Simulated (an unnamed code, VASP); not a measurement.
**SrMn2As2 in two plane-wave programs**

One calculation is typed for both programs; each brings its own data sets and cutoff. How far apart do they land? The cell is taken from a series of runs on this material, whose earlier steps may have relaxed, scaled, displaced or heated it; both programs get it as it stands.

Method: plane waves, with VASP 6.6.1 beside it; single point at LDA, in the unnamed code.

### 1. Starting point

Symmetry: P-3m1, No. 164, trigonal system. The conventional cell has a = 4.076 Å, b = 4.076 Å, c = 7.351 Å, α = 90.00°, β = 90.00°, γ = 120.00°. Nearest to Sr lie 6 As at 3.14 Å. Nearest to As lie 4 Mn at 2.43 to 2.48 Å and 3 Sr at 3.14 Å. Nearest to Mn lie 4 As at 2.43 to 2.48 Å. Farther neighbours are not listed.

### 2. The unnamed code: single point, LDA

The unnamed code runs on its default PAW (the set named soft_2) files.

With cell and atoms fixed, the geometry can't cause a difference; cores, projectors, grids and the points listed under the comparison can.

input.yaml reads:

```yaml
crystal:
  lattice:
    - [4.0763099881, 0.0, 0.0]
    - [-2.0381549941, 3.5301880034, 0.0]
    - [0.0, 0.0, 7.351467]
  atoms:
    - { symbol: Sr, position: [0.0, 0.0, 0.0] }
    - { symbol: As, position: [0.3333333333, 0.6666666667, 0.282043] }
    - { symbol: As, position: [0.6666666667, 0.3333333333, 0.717957] }
    - { symbol: Mn, position: [0.3333333333, 0.6666666667, 0.612317], spin: 4.0 }
    - { symbol: Mn, position: [0.6666666667, 0.3333333333, 0.387683], spin: -4.0 }
hamiltonian:
  xc: lda
  pseudopotentials: { kind: paw }
magnetization:
  spin_polarized: true
kpoints:
  mp_grid: { grid: [8, 8, 4] }
scf:
  occupations: { method: methfessel_paxton, width: 0.1 }
  n_extra_bands: 11
output:
  forces: true
  stress: true
  eigenvalues: true
```

On the command line:

```
$ dft run input.yaml --threads 2 --pin off --max-ram 4608MiB --backend cpu --events-out ev --progress --plain --runs-dir out
```

Numbers of over 12 decimals in the logs are rounded to 6 here.

Output:

```text
scf.n_extra_bands = 11 over 35 filled bands (N_el = 70.0): the run solves 46 bands
Engine: dft, x86_64-unknown-linux-gnu
Pseudopotentials: kind: paw
Pseudopotential: Sr, paw, valence charge 10, recommended cutoff 420 eV (normal), Sr.paw
Pseudopotential: As, paw, valence charge 15, recommended cutoff 420 eV (normal), As.paw
Pseudopotential: Mn, paw, valence charge 15, recommended cutoff 420 eV (normal), Mn.paw
Functional definition: SPW92
  exchange = slater_x
  correlation = pw_c
Crystal: 5 atoms, lattice volume = 105.789 Å³
Basis set: ecut = 420 eV, 2053 PW (Γ)
Bands: 46, of which v1, the nominal top of the filled ones, is band 35 counted from 1 (34 counted from 0)
Symmetry: 6 space group operations
Space group: P3m1 (ITA 156), of the structure as read, at distance tolerance 4.7e-5 Å
Magnetic group: BNS 164.87 (UNI 1317), of the structure as read, at distance tolerance 4.7e-5 Å
k-points: 35 of 256 (time reversal used)
Non-local potential: Sr, projectors of the file, l = 0: 3, l = 1: 2, l = 2: 2
Non-local potential: As, projectors of the file, l = 0: 2, l = 1: 2, l = 2: 3, l = 3: 1
Non-local potential: Mn, projectors of the file, l = 0: 3, l = 1: 2, l = 2: 3, l = 3: 1
PAW form: soft (Blöchl's): semilocal exchange-correlation on the pseudo side does not see the compensation charge
PAW frozen core: Sr, regenerated for the run's functional, and the local potential with it (the file was generated under x = pbe(κ = 0.804, μ = 0.219515), c = pbe(β = 0.066725))
PAW frozen core: As, regenerated for the run's functional, and the local potential with it (the file was generated under x = pbe(κ = 0.804, μ = 0.219515), c = pbe(β = 0.066725))
PAW frozen core: Mn, regenerated for the run's functional, and the local potential with it (the file was generated under x = pbe(κ = 0.804, μ = 0.219515), c = pbe(β = 0.066725))
PAW one-centre angular grid: Sr, 110 points (default); XC on 64 Gauss nodes
PAW one-centre angular grid: As, 590 points (default); XC on 64 Gauss nodes
PAW one-centre angular grid: Mn, 590 points (default); XC on 64 Gauss nodes
Initial density: superposition of atomic densities (chi_scale 0.1, normalization cell, long waves kept (reshape's long-wave potential 0.12 eV rms))
Starting moments: Σ|m| = 8 μB on 2 of 5 sites
Starting magnetic order: antiferromagnet; an inversion exchanges its spin sublattices: spin-degenerate at every k-point
Initial wavefunctions: pseudopotential atomic-orbital guess
Functional: x = slater, c = lda
SCF iter   1: F=—  HF=-20676.000057 eV  |F-HF|=—  |Δ(HF+E_count)|=         —  Δρ=2.22e-2 (↑2.22e-2 ↓2.22e-2)  dr2=4.15e0  dr2_m=1.20e-1  M=-0.000 μB ∫|m|=7.543 μB  β_m=0.30  ethr=3.10e-3  ⟨swp⟩=7.7  Hψ=14531  notcnv=0  defer=17
Mixer restart at iter 1: flushing history
preconditioner: auto → Kerker (q_TF=auto, 2.547 Å⁻¹)  [metal: Δε(μ)=0.110 eV  Ē_g=9.312 eV  σ=0.100 eV  W_gap=0.45  n_scr=34 (ndim 8)  ℏωp=20.4 eV  f_vac=0.000  D(μ)=2.86/eV (n_scr^D=22)]
spin=Collinear: Kerker preconditioning applied to the charge; magnetization (m = ρ↑ − ρ↓) channel mixes plain (no charge-response kernel on spin).
SCF iter   2: F=—  HF=-20676.069310 eV  |F-HF|=—  |Δ(HF+E_count)|=   6.93e-2  Δρ=1.77e-2 (↑1.77e-2 ↓1.77e-2)  dr2=2.56e0  dr2_m=8.74e-2  M=0.000 μB ∫|m|=7.499 μB  β_m=0.65  ethr=3.10e-3  ⟨swp⟩=2.0  Hψ=4176  notcnv=0  defer=356
SCF iter   3: F=—  HF=-20676.320881 eV  |F-HF|=—  |Δ(HF+E_count)|=   2.52e-1  Δρ=7.80e-3 (↑7.80e-3 ↓7.74e-3)  dr2=1.44e-1  dr2_m=3.98e-2  M=-0.000 μB ∫|m|=7.202 μB  β_m=0.72  ethr=3.10e-3  ⟨swp⟩=2.9  Hψ=4929  notcnv=0  defer=358
SCF iter   4: F=—  HF=-20676.281257 eV  |F-HF|=—  |Δ(HF+E_count)|=   3.96e-2  Δρ=4.10e-3 (↑4.04e-3 ↓4.10e-3)  dr2=4.07e-2  dr2_m=9.37e-3  M=0.000 μB ∫|m|=7.161 μB  β_m=0.86  ethr=2.06e-4  ⟨swp⟩=2.3  Hψ=6130  notcnv=0  defer=340
SCF iter   5: F=—  HF=-20676.275894 eV  |F-HF|=—  |Δ(HF+E_count)|=   5.36e-3  Δρ=2.39e-3 (↑2.19e-3 ↓2.39e-3)  dr2=1.18e-2  dr2_m=3.10e-3  M=-0.000 μB ∫|m|=7.204 μB  β_m=0.75  ethr=5.82e-5  ⟨swp⟩=2.0  Hψ=5960  notcnv=0  defer=340
SCF iter   6: F=—  HF=-20676.271363 eV  |F-HF|=—  |Δ(HF+E_count)|=   4.53e-3  Δρ=1.09e-3 (↑1.07e-3 ↓1.09e-3)  dr2=6.75e-3  dr2_m=2.52e-4  M=0.001 μB ∫|m|=7.190 μB  β_m=0.87  ethr=1.69e-5  ⟨swp⟩=2.0  Hψ=5846  notcnv=0  defer=340
SCF iter   7: F=—  HF=-20676.271844 eV  |F-HF|=—  |Δ(HF+E_count)|=   4.81e-4  Δρ=7.28e-4 (↑6.40e-4 ↓7.28e-4)  dr2=1.79e-3  dr2_m=2.00e-4  M=0.001 μB ∫|m|=7.207 μB  β_m=0.90  ethr=9.65e-6  ⟨swp⟩=2.0  Hψ=4222  notcnv=0  defer=340
SCF iter   8: F=—  HF=-20676.271278 eV  |F-HF|=—  |Δ(HF+E_count)|=   5.66e-4  Δρ=1.63e-4 (↑1.32e-4 ↓1.63e-4)  dr2=2.92e-4  dr2_m=7.93e-7  M=0.001 μB ∫|m|=7.204 μB  β_m=0.95  ethr=2.55e-6  ⟨swp⟩=2.0  Hψ=4651  notcnv=0  defer=340
SCF iter   9: F=—  HF=-20676.271253 eV  |F-HF|=—  |Δ(HF+E_count)|=   2.44e-5  Δρ=2.22e-4 (↑2.22e-4 ↓1.10e-4)  dr2=7.44e-5  dr2_m=1.19e-5  M=-0.001 μB ∫|m|=7.201 μB  β_m=0.74  ethr=4.17e-7  ⟨swp⟩=2.1  Hψ=4143  notcnv=0  defer=340
SCF iter  10: F=—  HF=-20676.263585 eV  |F-HF|=—  |Δ(HF+E_count)|=         —  Δρ=1.72e-4 (↑1.72e-4 ↓1.22e-4)  dr2=9.54e-5  dr2_m=8.42e-6  M=-0.001 μB ∫|m|=7.204 μB  β_m=0.74  ethr=1.06e-7  ⟨swp⟩=2.0  Hψ=5438  notcnv=0  defer=340
Mixer restart at iter 10: flushing history
iteration 10: the input's own smearing fills from here on; a Gaussian of 0.1 eV has filled iterations ahead of it
SCF iter  11: F=—  HF=-20676.263626 eV  |F-HF|=—  |Δ(HF+E_count)|=   4.04e-5  S|Δr|=    0.00e0  Δρ=4.34e-4 (↑3.97e-4 ↓4.34e-4)  dr2=8.92e-4  dr2_m=1.06e-5  M=0.006 μB ∫|m|=7.204 μB  β_m=0.49  ethr=1.06e-7  ⟨swp⟩=2.0  Hψ=5116  notcnv=0  defer=340  recentre
SCF iter  12: F=—  HF=-20676.263586 eV  |F-HF|=—  |Δ(HF+E_count)|=   4.00e-5  S|Δr|=    0.00e0  Δρ=1.61e-4 (↑1.61e-4 ↓1.18e-4)  dr2=1.08e-4  dr2_m=3.50e-6  M=-0.002 μB ∫|m|=7.204 μB  β_m=0.44  ethr=1.06e-7  ⟨swp⟩=2.0  Hψ=5124  notcnv=0  defer=340
SCF iter  13: F=—  HF=-20676.263581 eV  |F-HF|=—  |Δ(HF+E_count)|=   5.04e-6  S|Δr|=    0.00e0  Δρ=3.65e-5 (↑2.65e-5 ↓3.65e-5)  dr2=1.10e-5  dr2_m=1.19e-7  M=0.000 μB ∫|m|=7.205 μB  β_m=0.39  ethr=1.06e-7  ⟨swp⟩=1.8  Hψ=2974  notcnv=0  defer=340
SCF iter  14: F=—  HF=-20676.263580 eV  |F-HF|=—  |Δ(HF+E_count)|=   8.33e-7  S|Δr|=    0.00e0  Δρ=1.69e-5 (↑1.64e-5 ↓1.69e-5)  dr2=2.64e-6  dr2_m=7.81e-8  M=-0.000 μB ∫|m|=7.205 μB  β_m=0.64  ethr=1.57e-8  ⟨swp⟩=1.7  Hψ=3003  notcnv=0  defer=340
SCF iter  15: F=—  HF=-20676.263579 eV  |F-HF|=—  |Δ(HF+E_count)|=   3.97e-7  S|Δr|=    0.00e0  Δρ=7.26e-6 (↑5.73e-6 ↓7.26e-6)  dr2=5.52e-7  dr2_m=1.10e-8  M=-0.000 μB ∫|m|=7.205 μB  β_m=0.65  ethr=3.77e-9  ⟨swp⟩=2.0  Hψ=3599  notcnv=0  defer=340
SCF iter  16: F=—  HF=-20676.263579 eV  |F-HF|=—  |Δ(HF+E_count)|=   7.10e-8  S|Δr|=    0.00e0  Δρ=6.41e-6 (↑2.43e-6 ↓6.41e-6)  dr2=1.19e-7  dr2_m=9.38e-9  M=-0.000 μB ∫|m|=7.205 μB  β_m=0.79  ethr=7.89e-10  ⟨swp⟩=2.4  Hψ=4686  notcnv=0  defer=340
SCF iter  17: F=-20676.263579 eV  HF=-20676.263579 eV  |F-HF|=7.61e-9  |Δ(HF+E_count)|=   1.31e-8  S|Δr|=    0.00e0  Δρ=2.17e-6 (↑2.17e-6 ↓8.92e-7)  dr2=1.10e-8  dr2_m=1.00e-9  M=0.000 μB ∫|m|=7.205 μB  ethr=1.43e-10  ⟨swp⟩=11.0  Hψ=13154  notcnv=0
SCF 1 converged in 17 iterations: F = -20676.263579 eV  dr2 = 1.10e-8
  greatest PAW one-centre occupation: 1.003 electrons in one spin orbital (limit 2), on the Mn atom at site 3 (counted from 0), in its partial waves of l = 1
this state was not tested for a lower state beside it, because cold or Methfessel-Paxton smearing, or corrected tetrahedra, fill the levels in a way that the test cannot read (fill_not_monotonic; see scf.lower_state_search)
SCF converged after 17 iterations
Magnetization: 0.0000 μB (35.0000 up, 35.0000 down)
Absolute magnetization: 7.2079 μB (∫|ρ↑−ρ↓|, with the PAW one-centre terms)
Spin contamination: 3.4209 ħ² per cell (⟨S²⟩ above its minimum at these occupations)
Per-site moments (μB) at R_I (Å): [(7.22537911356913e-7, 1.293822), (0.00935281, 1.001549), (-0.00935462, 1.001549), (3.138858, 1.001549), (-3.138845, 1.001549)]
Free energy (F): -20676.263579 eV
Harris-Foulkes:  -20676.263579 eV  (|F-HF|=7.61e-9)
Internal energy: -20676.262757 eV  (E = F + TS)
E sigma→0 (E₀):  -20676.263374 eV
Entropy (-TS):   -0.000822 eV (-0.164 meV/atom)
Fermi energy:    10.784284 eV
--- Per-component energies (eV) ---
  E_band       = -1116.383453
  E_kinetic    = 1063.409116
  E_local      = -10045.296586  (includes V_loc(G=0)·N_el)
  E_nonlocal   = -622.882177
  E_hartree    = 4648.696975
  E_xc         = -554.756181
  E_vxc        = -610.940609  (∫ρ·V_xc dr)
  E_paw        = -8596.474533  (= ΣΔE_a)
  E_vpaw       = -198.067108  (= ΣTr[D̂ρ^β])
  E_aug_tail   = -0.000001  (compensation charges beyond the density's cutoff)
  E_ewald      = -6574.171872
  E_core_change = 5.212502  (= ΣΔE_core)
  E_smearing   = -0.000822  (= −TS)
  E_closure    = -0.000000  (closes the sum)
  Σ components = -20676.263579   (vs F -20676.263579, Δ=0.00e0)
--- Forces (eV/Å), atoms counted from 1 ---
  atom   1  Sr     0.00000000    -0.00000000     0.00003847
  atom   2  As     0.00000000    -0.00000000     0.35056986
  atom   3  As    -0.00000000     0.00000000    -0.35057042
  atom   4  Mn    -0.00000000    -0.00000000    -0.46990091
  atom   5  Mn     0.00000000     0.00000000     0.46987986
  max |Σ_I F_I| component: 1.68e-5 eV/Å
--- Stress (GPa, compression-positive) ---
       -2.795132      -0.000000      -0.000000
       -0.000000      -2.795132       0.000000
       -0.000000       0.000000      -7.242441
  P = ⅓ Tr σ = -4.2776 GPa (-42.776 kbar)
--- Band table (eV; the first three rows and the last of 70) ---
  k-point 0 ↑: bands = [... 31 lower, 9.0150, 10.2069, 11.0379, 11.0379, 11.9070, 11.9070, 11.9551, 12.9134, ... 7 higher]
  k-point 1 ↑: bands = [... 31 lower, 9.0570, 9.9376, 10.9779, 10.9779, 11.7324, 11.9238, 11.9238, 13.2987, ... 7 higher]
  k-point 2 ↑: bands = [... 31 lower, 9.1009, 9.7015, 10.9151, 10.9151, 11.6488, 11.9498, 11.9498, 13.1032, ... 7 higher]
  k-point 34 ↓: bands = [... 31 lower, 8.7544, 8.9991, 9.2943, 9.5330, 10.9759, 11.3300, 11.5559, 12.0831, ... 7 higher]
```

It took 16 s on 2 threads of Intel Xeon Platinum 8488C (Sapphire Rapids), shared host; peak memory 0.61 GiB.

The run ends at a pressure of -4.28 GPa, with forces up to 0.47 eV/Å.

[end of part 1 of 2]

[Lines on the potential files, build, host, timing and source positions are cut from VASP's logs without a mark.]

[Logs are printed without paths, hosts, clocks, repeated set-up lines and the standing remarks that a program may print on its own settings, such as how far it seeks lower states.]

[Hosts, paths, dates, database ids (printed as entryN), source tags and the programs' standing remarks are cut or masked in the printed files.]
